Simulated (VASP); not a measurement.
# K2NaCl3 (P1) in VASP: further runs

K2NaCl3 is run at these levels: PBEsol; tasks: single point.

All numbers are computed with VASP 6.6.1; they aren't measurements. Logs are shortened: lines on timing, memory, paths and dates and some standing lists are left out, and cuts for length are marked.

### 1 The cell of the first run

The typed cell holds 18 atoms: a = 7.628 Å, b = 7.628 Å, c = 10.893 Å, α = 90.00°, β = 90.00°, γ = 120.00°.

### 2 Single point, PBEsol

Contents of INCAR:

```
SYSTEM = K2NaCl3
  ALGO = Normal
  EDIFF = 1E-6
  ENCUT = 520
  GGA = PS
  ISIF = 2
  ISMEAR = -1
  LASPH = .TRUE.
  LCHARG = .FALSE.
  LREAL = Auto
  LWAVE = .FALSE.
  NBANDS = 84
  NELM = 100
  PREC = Accurate
  SIGMA = 0.2241
```

Contents of KPOINTS:

```
Automatic mesh
0
Gamma
  2 2 1
  0.5 0.5 0
```

Contents of POSCAR:

```
K2NaCl3
1.0
    6.6064120000     -3.8142140000      0.0000000000
   -6.6064120000     -3.8142140000      0.0000000000
    0.0000000000      0.0000000000    -10.8929460000
K Na Cl
6 3 9
Direct
    0.9572738563      0.3198744631      0.3696786893
    0.3289103467      0.9751499394      0.3336339866
    0.7757585561      0.6774053199      0.2837003874
    0.3673535945      0.3571796907      0.6357408730
    0.6816217505      1.1521927654      0.6976504795
    0.0780511860      0.7863368636      0.6748690391
    0.4119390885      0.7426977515     -0.0179631846
    0.6717927245      0.3013417142      0.0307775325
   -0.0168288102     -0.0351360245     -0.0017716970
    0.9447853720      0.3151001510      0.8952704805
    0.3443349626      1.1437569484      0.8581737209
    0.7146025410      0.6777165581      0.8396887307
    0.1952000465      0.2845244786      0.1686846699
    0.6638025674      0.9540649670      0.1465426341
    0.0256615986      0.6594224056      0.1411725533
    0.2957877324      0.6722604683      0.5092713211
    0.6046486666      0.3596323098      0.4939530592
    0.0354433469      0.0774074266      0.5175664141
```

Potentials or basis: VASP PAW PBE potentials, release 64 (K_sv, Na_pv, Cl).

Started as:

```bash
$ cat potpaw_PBE.64/K_sv/POTCAR potpaw_PBE.64/Na_pv/POTCAR potpaw_PBE.64/Cl/POTCAR > POTCAR
$ mpirun -np 1 vasp_std > vasp.out
```

OUTCAR:

```text
SYSTEM = K2NaCl3
   EDIFF = 1E-6
   ENCUT = 520
   GGA = PS
   ISIF = 2
   ISMEAR = -1
   LASPH = .TRUE.
   LREAL = Auto
   NELM = 100
   PREC = Accurate

 ion  position               nearest neighbor table
   1  0.957  0.320  0.370-  18 2.73  13 2.94  16 3.04  17 3.16   3 3.74
   2  0.329  0.975  0.334-  16 2.91  17 3.15  15 3.16   3 3.70
   3  0.776  0.677  0.284-  15 2.51  14 3.04  17 3.11   2 3.70   1 3.74
   4  0.367  0.357  0.636-  17 2.37  18 2.69  11 2.88  16 3.05   5 3.52   6 3.80
   5  0.682  0.152  0.698-  10 2.78  17 2.95  11 3.08   4 3.52
   6  0.078  0.786  0.675-  16 2.87  18 2.95  12 3.05  11 3.16   4 3.80
   7  0.412  0.743  0.982-  14 2.53
   8  0.672  0.301  0.031-  10 2.51
   9  0.983  0.965  0.998-
  10  0.945  0.315  0.895-   8 2.51   5 2.78
  11  0.344  0.144  0.858-   4 2.88   5 3.08   6 3.16
  12  0.715  0.678  0.840-   6 3.05
  13  0.195  0.285  0.169-   1 2.94
  14  0.664  0.954  0.147-   7 2.53   3 3.04
  15  0.026  0.659  0.141-   3 2.51   2 3.16
  16  0.296  0.672  0.509-   6 2.87   2 2.91   1 3.04   4 3.05
  17  0.605  0.360  0.494-   4 2.37   5 2.95   3 3.11   2 3.15   1 3.16
  18  0.035  0.077  0.518-   4 2.69   1 2.73   6 2.95

  LATTYP: Found a hexagonal cell.
 ALAT       =     7.6284276199
 C/A-ratio  =     1.4279411883

  Lattice vectors:

 A1 = (   6.6064120000,  -3.8142140000,   0.0000000000)
 A2 = (  -6.6064120000,  -3.8142140000,   0.0000000000)
 A3 = (   0.0000000000,   0.0000000000, -10.8929460000)

Analysis of symmetry for initial positions (statically):
=====================================================================
 Subroutine PRICEL returns:
 Original cell was already a primitive cell.

 Routine SETGRP: Setting up the symmetry group for a
 hexagonal supercell.

 Subroutine GETGRP returns: Found  1 space group operations
 (whereof  1 operations were pure point group operations)
 out of a pool of 24 trial point group operations.

The static configuration has the point symmetry C_1 .

Analysis of symmetry for dynamics (positions and initial velocities):
=====================================================================
 Subroutine PRICEL returns:
 Original cell was already a primitive cell.

 Routine SETGRP: Setting up the symmetry group for a
 hexagonal supercell.

 Subroutine GETGRP returns: Found  1 space group operations
 (whereof  1 operations were pure point group operations)
 out of a pool of 24 trial point group operations.

The dynamic configuration has the point symmetry C_1 .

 Subroutine INISYM returns: Found  1 space group operations
 (whereof  1 operations are pure point group operations),
 and found     1 'primitive' translations

----------------------------------------------------------------------------------------

                                     Primitive cell

  volume of cell :     548.9668

  direct lattice vectors                    reciprocal lattice vectors
     6.606412000 -3.814214000  0.000000000     0.075684048 -0.131088607  0.000000000
    -6.606412000 -3.814214000  0.000000000    -0.075684048 -0.131088607  0.000000000
     0.000000000  0.000000000-10.892946000     0.000000000  0.000000000 -0.091802530

  length of vectors
     7.628427620  7.628427620 10.892946000     0.151368088  0.151368088  0.091802530

  position of ions in fractional coordinates (direct lattice)
     0.957273856  0.319874463  0.369678689
     0.328910347  0.975149939  0.333633987
     0.775758556  0.677405320  0.283700387
     0.367353595  0.357179691  0.635740873
     0.681621750  0.152192765  0.697650479
     0.078051186  0.786336864  0.674869039
[... 10 lines left out ...]
     0.604648667  0.359632310  0.493953059
     0.035443347  0.077407427  0.517566414

  ion indices of the primitive-cell ions
   primitive index   ion index
                 1           1
                 2           2
                 3           3
                 4           4
                 5           5
                 6           6
[... 10 lines left out ...]
                17          17
                18          18

----------------------------------------------------------------------------------------

 KPOINTS: Automatic mesh

Automatic generation of k-mesh.
 Grid dimensions read from file:
 generate k-points for:    2    2    1

 Generating k-lattice:

  Cartesian coordinates                     Fractional coordinates (reciprocal lattice)
     0.037842024 -0.065544303  0.000000000     0.500000000  0.000000000  0.000000000
    -0.037842024 -0.065544303  0.000000000     0.000000000  0.500000000  0.000000000
     0.000000000  0.000000000 -0.091802530     0.000000000  0.000000000  1.000000000

  Length of vectors
     0.075684044  0.075684044  0.091802530

  Shift w.r.t. Gamma in fractional coordinates (k-lattice)
     0.500000000  0.500000000  0.000000000

 Subroutine IBZKPT returns following result:
 ===========================================

 Found      6 irreducible k-points:

 Following reciprocal coordinates:
            Coordinates               Weight
  0.250000  0.250000  0.000000      2.000000
 -0.250000  0.500000  0.000000      2.000000
  0.500000  0.250000  0.000000      2.000000
 -0.250000  0.250000  0.000000      2.000000
 -0.250000  0.000000  0.000000      2.000000
  0.000000 -0.250000  0.000000      2.000000
   k-points           NKPTS =      6   k-points in BZ     NKDIM =      6   number of bands    NBANDS=     84
   number of dos      NEDOS =    301   number of ions     NIONS =     18
   total plane-waves  NPLWV = 302400
   dimension x,y,z NGX =    60 NGY =   60 NGZ =   84
   dimension x,y,z NGXF=   120 NGYF=  120 NGZF=  168
   ions per type =               6   3   9
   NGX,Y,Z   is equivalent  to a cutoff of  13.08, 13.08, 12.82 a.u.
   NGXF,Y,Z  is equivalent  to a cutoff of  26.15, 26.15, 25.64 a.u.
 SYSTEM =  K2NaCl3
   PREC   = accura    normal or accurate (medium, high low for compatibility)
   ISTART =      0    job   : 0-new  1-cont  2-samecut
   ICHARG =      2    charge: 1-file 2-atom 10-const
   ISPIN  =      1    spin polarized calculation?
   LNONCOLLINEAR =      F non collinear calculations
   LSORBIT =      F    spin-orbit coupling
   LASPH  =      T    aspherical Exc in radial PAW
   ENCUT  =  520.0 eV  38.22 Ry    6.18 a.u.  14.18 14.18 20.25*2*pi/ulx,y,z
   NELM   =    100;   NELMIN=  2; NELMDL= -5     # of ELM steps
   EDIFF  = 0.1E-05   stopping-criterion for ELM
   LREAL  =      T    real-space projection
   EDIFFG = 0.1E-04   stopping-criterion for IOM
   NSW    =      0    number of steps for IOM
   IBRION =     -1    ionic relax: 0-MD 1-quasi-New 2-CG
   NFREE  =      0    steps in history (QN), initial steepest desc. (CG)
   ISIF   =      2    stress and relaxation
   ISYM   =      2    0-nonsym 1-usesym 2-fastsym
   POTIM  = 0.5000    time-step for ionic-motion
   TEBEG  =    0.0;   TEEND  =   0.0 temperature during run
   PSTRESS=    0.0 pullay stress
   NELECT =     138.0000    total number of electrons
   NUPDOWN=      -1.0000    fix difference up-down
   EMIN   =  10.00;   EMAX   =-10.00  energy-range for DOS
   EFERMI =   0.00;   METHOD = LEGACY
   ISMEAR =    -1;   SIGMA  =   0.22  broadening in eV -4-tet -1-fermi 0-gaus
   EFERMI_NEDOS =   21; number of points for ismear=-14 and -15
   IALGO  =     38    algorithm
   IMIX   =      4    mixing-type and parameters
     AMIX     =   0.40;   BMIX     =  1.00
     AMIX_MAG =   1.60;   BMIX_MAG =  1.00
  volume/ion in A,a.u.               =      30.50       205.81
  Fermi-wavevector in a.u.,A,eV,Ry     =   1.033203  1.952471 14.524346  1.067509
  Thomas-Fermi vector in A             =   2.167439
   LORBIT       =      0    0 simple, 1 ext, 2 COOP (PROOUT), +10 PAW based schemes
   GGA     = PS    functional components
   LHFCALC =     F    Hartree Fock is set to
   AEXX    =    0.0000 exact exchange contribution
   IVDW    =     0    specifies the selected vdW correction
   LEPSILON=     F    determine dielectric tensor
   LRPA    =     F    only Hartree local field effects (RPA)
 non-spin polarized calculation
  energy-cutoff  :      520.00
  volume of cell :      548.97
 maximum number of plane-waves:     14798
 NGX is ok and might be reduce to    60
   NGX = 29   NGY = 29   NGZ = 41

 number of electron     138.0000008 magnetization

 Free energy of the ion-electron system (eV)
  ---------------------------------------------------
  ext. energy  EPLUGINS =         0.00000000
  ---------------------------------------------------
  free energy    TOTEN  =       -58.36642742 eV

  energy without entropy =      -58.36469458  energy(sigma->0) =      -58.36556100

 E-fermi :   1.1417     XC(G=0):  -7.4685

 val. band max:       -0.9215403140   @ k =  -0.2500   0.0000   0.0000
 cond. band min:       2.9118700223   @ k =  -0.2500   0.2500   0.0000
 fundamental gap:      3.8334103363
 Fermi energy:         1.1416687798

 k-point     1 :       0.2500    0.2500    0.0000
  band No.  band energies     occupation
      1     -29.4967      2.00000
      2     -29.4690      2.00000
      3     -29.4465      2.00000
      4     -29.3251      2.00000
      5     -28.9972      2.00000
      6     -28.4900      2.00000
[... 73 lines left out ...]
     80       5.6901      0.00000
     81       5.8829      0.00000

 k-point     2 :      -0.2500    0.5000    0.0000
  band No.  band energies     occupation
      1     -29.4969      2.00000
      2     -29.4690      2.00000
      3     -29.4464      2.00000
      4     -29.3250      2.00000
      5     -28.9972      2.00000
      6     -28.4900      2.00000
[... 73 lines left out ...]
     80       5.7354      0.00000
     81       5.8293      0.00000

 k-point     3 :       0.5000    0.2500    0.0000
  band No.  band energies     occupation
      1     -29.4968      2.00000
      2     -29.4690      2.00000
      3     -29.4465      2.00000
      4     -29.3250      2.00000
      5     -28.9972      2.00000
      6     -28.4900      2.00000
[... 73 lines left out ...]
     80       5.6737      0.00000
     81       5.8022      0.00000

 k-point     4 :      -0.2500    0.2500    0.0000
  band No.  band energies     occupation
      1     -29.4970      2.00000
      2     -29.4691      2.00000
      3     -29.4463      2.00000
      4     -29.3250      2.00000
      5     -28.9972      2.00000
      6     -28.4900      2.00000
[... 73 lines left out ...]
     80       5.8514      0.00000
     81       5.8797      0.00000

 k-point     5 :      -0.2500    0.0000    0.0000
  band No.  band energies     occupation
      1     -29.4969      2.00000
      2     -29.4690      2.00000
      3     -29.4464      2.00000
      4     -29.3250      2.00000
      5     -28.9972      2.00000
      6     -28.4900      2.00000
[... 73 lines left out ...]
     80       5.7424      0.00000
     81       5.9305      0.00000

 k-point     6 :       0.0000   -0.2500    0.0000
  band No.  band energies     occupation
      1     -29.4969      2.00000
      2     -29.4691      2.00000
      3     -29.4464      2.00000
      4     -29.3250      2.00000
      5     -28.9972      2.00000
      6     -28.4900      2.00000
[... 73 lines left out ...]
     80       5.8004      0.00000
     81       6.0060      0.00000
 [bands above 81 left out]

------------------------ aborting loop because EDIFF is reached ----------------------------------------

  FORCE on cell =-STRESS in cart. coord.  units (eV):
  Direction    XX          YY          ZZ          XY          YZ          ZX
  --------------------------------------------------------------------------------------
  -------------------------------------------------------------------------------------
  Total        5.4125308      2.6884129      7.6074611     -3.4636499     -2.2494524      3.4871437
  in kB       15.7966469      7.8462203     22.2026219    -10.1087746     -6.5650999     10.1773421
  external PRESSURE =      15.2818297 kB  Pullay stress =       0.0000000 kB

 VOLUME and BASIS-vectors are now :
 -----------------------------------------------------------------------------
  energy-cutoff  :      520.00
  volume of cell :      548.97
      direct lattice vectors                 reciprocal lattice vectors
     6.606412000 -3.814214000  0.000000000     0.075684048 -0.131088607  0.000000000
    -6.606412000 -3.814214000  0.000000000    -0.075684048 -0.131088607  0.000000000
     0.000000000  0.000000000-10.892946000     0.000000000  0.000000000 -0.091802530

 POSITION                                       TOTAL-FORCE (eV/Angst)
 -----------------------------------------------------------------------------------
      4.21092     -4.87132     -4.02689        -0.205557     -0.258455      0.665600
     -4.26933     -4.97397     -3.63426        -0.256766     -0.176774      0.338631
      0.64976     -5.54268     -3.09033        -1.848101      0.785796     -1.370638
      0.06721     -2.76352     -6.92509        -2.714187      0.275247     -2.599644
      3.49763     -3.18035     -7.59947         0.453681      0.214040      0.104538
     -4.67923     -3.29696     -7.35131        -0.260302      0.362599     -0.462781
[... 10 lines left out ...]
      1.61868     -3.67797     -5.38060         2.499611     -1.487881      2.475966
     -0.27723     -0.43044     -5.63782         0.396934      1.152275      0.182733
 -----------------------------------------------------------------------------------
    total drift:                               -0.006948      0.000271     -0.004785

  FREE ENERGIE OF THE ION-ELECTRON SYSTEM (eV)
  ---------------------------------------------------
  free  energy   TOTEN  =       -58.3664274161 eV

  energy  without entropy=      -58.3646945844  energy(sigma->0) =      -58.36556100
```

It took 8 min on 1 thread of Intel Xeon Platinum 8259CL at 2.50GHz (Skylake/Cascade Lake), shared host; peak memory 0.7 GiB.

Results:

```
Free energy            : -58.3664 eV
Pressure               : 1.5 GPa
Largest force          : 3.820 eV/Å
Band gap on the k mesh : 3.83 eV (least direct gap 3.84 eV)
```

Forces in eV/Å, atoms in the order of the input:
```
K   -0.206 -0.258  0.666
K   -0.257 -0.177  0.339
K   -1.848  0.786 -1.371
K   -2.714  0.275 -2.600
K    0.454  0.214  0.105
K   -0.260  0.363 -0.463
Na   0.191  0.676  0.054
Na  -0.236 -0.053  0.128
Na  -0.263 -0.375 -0.008
Cl   0.349 -0.457  0.330
Cl   0.783  0.424 -0.243
Cl  -0.361  0.047 -0.097
Cl   0.744 -0.286 -0.111
Cl  -0.383 -0.063 -0.341
Cl   1.064 -0.650  0.998
Cl   0.047 -0.129 -0.044
Cl   2.500 -1.488  2.476
Cl   0.397  1.152  0.183
```

Stress tensor (GPa, compression positive):
```
 1.58 -1.01  1.02
-1.01  0.78 -0.66
 1.02 -0.66  2.22
```

Levels at points of the mesh, in eV from the valence-band top:
```csv
k point,band 65,band 66,band 67,band 68,band 69,band 70,band 71,band 72,band 73,band 74
"(0.25, 0.25, 0.00)",-0.68,-0.47,-0.29,-0.26,-0.01,4.47,4.95,5.37,5.52,5.67
```

Caveat: the k points lie up to 0.58 Å⁻¹ apart; the atoms stand as in a frame of molecular dynamics; the PAW data sets were made with another functional, which shifts forces and pressure a little; a shifted mesh leaves out Γ, where band edges can lie.

### 3 Single point, PBEsol

Contents of INCAR:

```
ALGO     = Normal         # electronic algorithm
EDIFF    = 1E-6           # SCF threshold, eV
ENCUT    = 520            # plane-wave cutoff, eV
GGA      = PS             # functional
ISIF     = 2              # what is computed and relaxed
ISMEAR   = -1             # smearing method
LASPH    = T              # aspherical terms in the spheres
LCHARG   = F              # write CHGCAR
LREAL    = Auto         
LWAVE    = F              # write WAVECAR
NBANDS   = 84             # bands
NELM     = 100            # most SCF steps
PREC     = Accurate       # precision mode
SIGMA    = 0.2241         # smearing width, eV
```

KPOINTS is that of step 2.

Contents of POSCAR:

```
K2NaCl3
1.0
    6.6067480000     -3.8144080000      0.0000000000
   -6.6067480000     -3.8144080000      0.0000000000
    0.0000000000      0.0000000000    -10.8935000000
K Na Cl
6 3 9
Direct
    0.9575863828      0.4025326711      0.3968098407
    0.3354594215      1.0500279202      0.3506894019
    0.7841687880      0.7605776052      0.3167172167
    0.3652019219      0.4806174032      0.6816692523
    0.6216472565      1.0968073504      0.6862376647
    0.0148599937      0.7131879760      0.6724174967
    0.3829701365      0.6698792179     -0.0058033690
    0.6326521816      0.2844041480      0.0539986230
   -0.0283042641     -0.0161553218     -0.0016038004
    0.9308890661      0.3549579120      0.8762407858
    0.2864680144      1.1165756558      0.8666598430
    0.6700376837      0.7587407794      0.8570292376
    0.2458345049      0.3358995414      0.1382573094
    0.6498946380      0.9596057091      0.1472770000
    0.0711859831      0.6575632749      0.1831463717
    0.3286066838      0.7360151395      0.4963094506
    0.6564658313      0.4472223426      0.4727292422
    0.0128773438      0.0591513957      0.4758834167
```

Potentials or basis: VASP PAW PBE potentials, release 64 (K_sv, Na_pv, Cl).

Started as:

```bash
$ cat potpaw_PBE.64/K_sv/POTCAR potpaw_PBE.64/Na_pv/POTCAR potpaw_PBE.64/Cl/POTCAR > POTCAR
$ mpirun -np 1 vasp_std > vasp.out
```

Run time: 9.6 min. Hardware: 1 thread of Intel Xeon Platinum 8259CL at 2.50GHz (Skylake/Cascade Lake), shared host; peak memory 0.69 GiB.

Results (log left out):

```
Free energy            : -59.2009 eV
Pressure               : 0.7 GPa
Largest force          : 1.917 eV/Å
Band gap on the k mesh : 3.54 eV (least direct gap 3.55 eV)
```

Forces on the atoms (eV/Å):
```
K    1.599 -0.343  1.001
K   -0.033 -0.216  0.827
K   -0.488  0.270  1.066
K    0.461  0.518 -0.075
K    0.146  0.031 -0.249
K   -0.582 -0.024 -0.425
Na  -0.470  0.760 -0.942
Na  -0.025 -0.042  0.290
Na  -0.378 -0.340 -0.500
Cl  -0.180 -0.297  0.546
Cl   0.755 -0.283  0.795
Cl   0.298 -0.121  0.947
Cl   0.810 -0.109 -0.267
Cl  -0.469 -0.221 -0.039
Cl  -0.788 -0.011  0.224
Cl   0.071 -0.255 -0.589
Cl  -0.416  1.085 -1.450
Cl  -0.312 -0.402 -1.158
```

Stress tensor (GPa, compression positive):
```
 0.71 -0.02  0.09
-0.02  0.72 -0.15
 0.09 -0.15  0.64
```

Levels at points of the mesh, in eV from the valence-band top:
```tsv
k point	band 67	band 68	band 69	band 70	band 71	band 72
(0.25, 0.25, 0.00)	-0.57	-0.38	-0.04	4.14	4.64	4.93
```

Caveat: the k points lie up to 0.58 Å⁻¹ apart; the atoms stand as in a frame of molecular dynamics; the PAW data sets were made with another functional, which shifts forces and pressure a little; a shifted mesh leaves out Γ, where band edges can lie. A k mesh can miss the band edges.

(Part 1 of 2 ends here.)
